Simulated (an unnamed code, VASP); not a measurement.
# Ga2O3 (C2/m): VASP beside the unnamed code, part 2 of 2

One calculation is typed for both programs; each brings its own data sets. How far apart do they land? Of the first pair: The structure shown is the start of the unnamed-code relaxation below; VASP solves that cell, so the two are compared at the walk's first step.

VASP 6.6.1 and the unnamed code.

So far. Step 3 (VASP: single point, HSE06, start cell, pair 1): The k-mesh is coarse for exact exchange; levels may shift by about 0.1 eV on a finer one. Step 4 (Comparison): The forces differ by 12 meV/Å r.m.s., which is 13.2 % of the r.m.s. force of 0.089 eV/Å (both taken over all components).

### 5. The unnamed code: relaxation, HSE06

This run makes the geometry at which the two programs are then compared.

The structure compared here is the end of the unnamed-code relaxation.

This is the run of step 2 again, met here at its other cell.

### 6. VASP: single point, HSE06, relaxed atoms in a fixed cell, pair 2

The same cell, functional and mesh now go to VASP, with its own data sets.

The run reads the wave functions of an earlier VASP run, which isn't shown here.

The input, INCAR:

```
SYSTEM = Ga2O3
PREC = Accurate
ENCUT = 520
EDIFF = 1E-06
NELM = 100
ISMEAR = 0
SIGMA = 0.01
LREAL = Auto
ALGO = Normal
LHFCALC = .TRUE.
AEXX = 0.25
GGA = PE
HFSCREEN = 0.208
LASPH = .TRUE.
NBANDS = 306
PRECFOCK = Fast
LORBIT = 11
LWAVE = .FALSE.
LCHARG = .FALSE.
ISIF = 2
```

The input, POSCAR:

```
Ga2O3
1.0
   12.4541766700      0.0000000000      0.0124633100
    0.0000000000      9.2498633700      0.0000000000
   -1.3979745050      0.0000000000      5.7089316750
Ga O
24 36
Direct
    0.3422978172      0.0000000000      0.6843280025
    0.8422978172      0.1666666667      0.6843280025
    0.1577021828      0.1666666667      0.3156719975
    0.6577021828      0.0000000000      0.3156719975
    0.4107746825      0.1666666667      0.2052603516
    0.9107746825      0.0000000000      0.2052603516
    0.0892253175      0.0000000000      0.7947396484
    0.5892253175      0.1666666667      0.7947396484
    0.3422978172      0.3333333333      0.6843280025
    0.8422978172      0.5000000000      0.6843280025
    0.1577021828      0.5000000000      0.3156719975
    0.6577021828      0.3333333333      0.3156719975
    0.4107746825      0.5000000000      0.2052603516
    0.9107746825      0.3333333333      0.2052603516
    0.0892253175      0.3333333333      0.7947396484
    0.5892253175      0.5000000000      0.7947396484
    0.3422978172      0.6666666667      0.6843280025
    0.8422978172      0.8333333333      0.6843280025
    0.1577021828      0.8333333333      0.3156719975
    0.6577021828      0.6666666667      0.3156719975
    0.4107746825      0.8333333333      0.2052603516
    0.9107746825      0.6666666667      0.2052603516
    0.0892253175      0.6666666667      0.7947396484
    0.5892253175      0.8333333333      0.7947396484
    0.0046178395      0.1666666667      0.7415175209
    0.5046178395      0.0000000000      0.7415175209
    0.4953821605      0.0000000000      0.2584824791
    0.9953821605      0.1666666667      0.2584824791
    0.3252670226      0.1666666667      0.4318951861
    0.8252670226      0.0000000000      0.4318951861
    0.1747329774      0.0000000000      0.5681048139
    0.6747329774      0.1666666667      0.5681048139
    0.1584053863      0.0000000000      0.1102928507
    0.6584053863      0.1666666667      0.1102928507
    0.3415946137      0.1666666667      0.8897071493
    0.8415946137      0.0000000000      0.8897071493
    0.0046178395      0.5000000000      0.7415175209
    0.5046178395      0.3333333333      0.7415175209
    0.4953821605      0.3333333333      0.2584824791
    0.9953821605      0.5000000000      0.2584824791
    0.3252670226      0.5000000000      0.4318951861
    0.8252670226      0.3333333333      0.4318951861
    0.1747329774      0.3333333333      0.5681048139
    0.6747329774      0.5000000000      0.5681048139
    0.1584053863      0.3333333333      0.1102928507
    0.6584053863      0.5000000000      0.1102928507
    0.3415946137      0.5000000000      0.8897071493
    0.8415946137      0.3333333333      0.8897071493
    0.0046178395      0.8333333333      0.7415175209
    0.5046178395      0.6666666667      0.7415175209
    0.4953821605      0.6666666667      0.2584824791
    0.9953821605      0.8333333333      0.2584824791
    0.3252670226      0.8333333333      0.4318951861
    0.8252670226      0.6666666667      0.4318951861
    0.1747329774      0.6666666667      0.5681048139
    0.6747329774      0.8333333333      0.5681048139
    0.1584053863      0.6666666667      0.1102928507
    0.6584053863      0.8333333333      0.1102928507
    0.3415946137      0.8333333333      0.8897071493
    0.8415946137      0.6666666667      0.8897071493
```

The input, KPOINTS:

```
Automatic mesh
0
Gamma
1 1 2
0 0 0
```

PAW data sets: Ga_d and O (PBE family, release 64).

On the command line:

```console
> export OMP_NUM_THREADS=3
> mpirun -np 1 vasp_std
```

Log:

```text
[... set-up lines as in an earlier step ...]
 entering main loop
       N       E                     dE             d eps       ncg     rms          rms(c)
DAV:   1    -0.449672628790E+03   -0.44967E+03   -0.16435E+01  1712   0.270E+01    0.282E+00
DAV:   2    -0.449915120875E+03   -0.24249E+00   -0.33739E+00  1560   0.686E+00    0.194E+00
DAV:   3    -0.449891240574E+03    0.23880E-01   -0.50375E-01  1672   0.208E+00    0.129E+00
DAV:   4    -0.449873887126E+03    0.17353E-01   -0.41552E-02  1624   0.601E-01    0.801E-01
[...]
DAV:  11    -0.449864555099E+03    0.63309E-05   -0.25636E-05  1456   0.388E-02    0.171E-02
DAV:  12    -0.449864553175E+03    0.19240E-05   -0.12732E-05  1248   0.229E-02    0.101E-02
DAV:  13    -0.449864552539E+03    0.63599E-06   -0.61666E-06  1072   0.183E-02
   1 F= -.44986455E+03 E0= -.44986455E+03  d E =-.490081E-15
```

OUTCAR, selected parts (step 6):

```text
  Total      -25.3555166    -24.7497464    -25.8781292      0.0000000      0.0000000     -1.2197279
  in kB      -61.7549036    -60.2795133    -63.0277583      0.0000000      0.0000000     -2.9707214
  external PRESSURE =     -61.6873917 kB  Pullay stress =       0.0000000 kB

 POSITION                                       TOTAL-FORCE (eV/Angst)
 -----------------------------------------------------------------------------------
      3.30636      0.00000      3.91105        -0.013669     -0.000000      0.029334
      9.53345      1.54164      3.91728        -0.013669     -0.000000      0.029334
      1.52275      1.54164      1.80412         0.013669     -0.000000     -0.029334
      7.74984      0.00000      1.81035         0.013669     -0.000000     -0.029334
      4.82891      1.54164      1.17694         0.012400      0.000000     -0.001600
     11.05600      0.00000      1.18317         0.012400      0.000000     -0.001600
      0.00020      0.00000      4.53823        -0.012400     -0.000000      0.001600
      6.22729      1.54164      4.54446        -0.012400      0.000000      0.001600
      3.30636      3.08329      3.91105        -0.013669     -0.000000      0.029334
      9.53345      4.62493      3.91728        -0.013669      0.000000      0.029334
      1.52275      4.62493      1.80412         0.013669     -0.000000     -0.029334
      7.74984      3.08329      1.81035         0.013669     -0.000000     -0.029334
      4.82891      4.62493      1.17694         0.012400      0.000000     -0.001600
     11.05600      3.08329      1.18317         0.012400      0.000000     -0.001600
[...]
-----------------------------------------------------------------------------------
    total drift:                               -0.000557     -0.000159      0.000228

  FREE ENERGIE OF THE ION-ELECTRON SYSTEM (eV)
  ---------------------------------------------------
  free  energy   TOTEN  =      -449.8645525391 eV

  energy  without entropy=     -449.8645525391  energy(sigma->0) =     -449.86455254

[... 2 parts as in an earlier step ...]
```

The run ends at a pressure of -6.17 GPa, with forces up to 0.032 eV/Å.

### 7. Differences

The two programs side by side:

| quantity | unnamed code | VASP | difference |
| --- | --- | --- | --- |
| gap on the k mesh (eV) | 3.848 | 3.843 | +0.005 |

The largest component of a force difference here is 28 meV/Å. A gap on the mesh is an upper bound, since the band edges may lie between its points.

### 8. What came out

```yaml
r_m_s_force_difference_single_point_hse06_start_cell_pair_1: 12 meV/Å
r_m_s_force_difference_single_point_hse06_relaxed_atoms_in_a_fixed_cell_pair_2: 12 meV/Å
```

In words: The r.m.s. force difference is 12 meV/Å (single point, HSE06, relaxed atoms in a fixed cell, pair 2), at about the 12 meV/Å picked in this series as the mark of a large difference. What causes the difference of the single point, HSE06, relaxed atoms in a fixed cell, pair 2 pair stays open here. How closely two codes agree says nothing of how well the functional describes the real material.

[Lines on the potential files, build, host, timing and source positions are cut from VASP's logs without a mark.]

[Logs are printed without paths, hosts, clocks, repeated set-up lines and the standing remarks that a program may print on its own settings, such as how far it seeks lower states.]

[Hosts, paths, dates, database ids (printed as entryN), source tags and the programs' standing remarks are cut or masked in the printed files.]

[VASP runs that did not converge can be left out without a line of their own.]
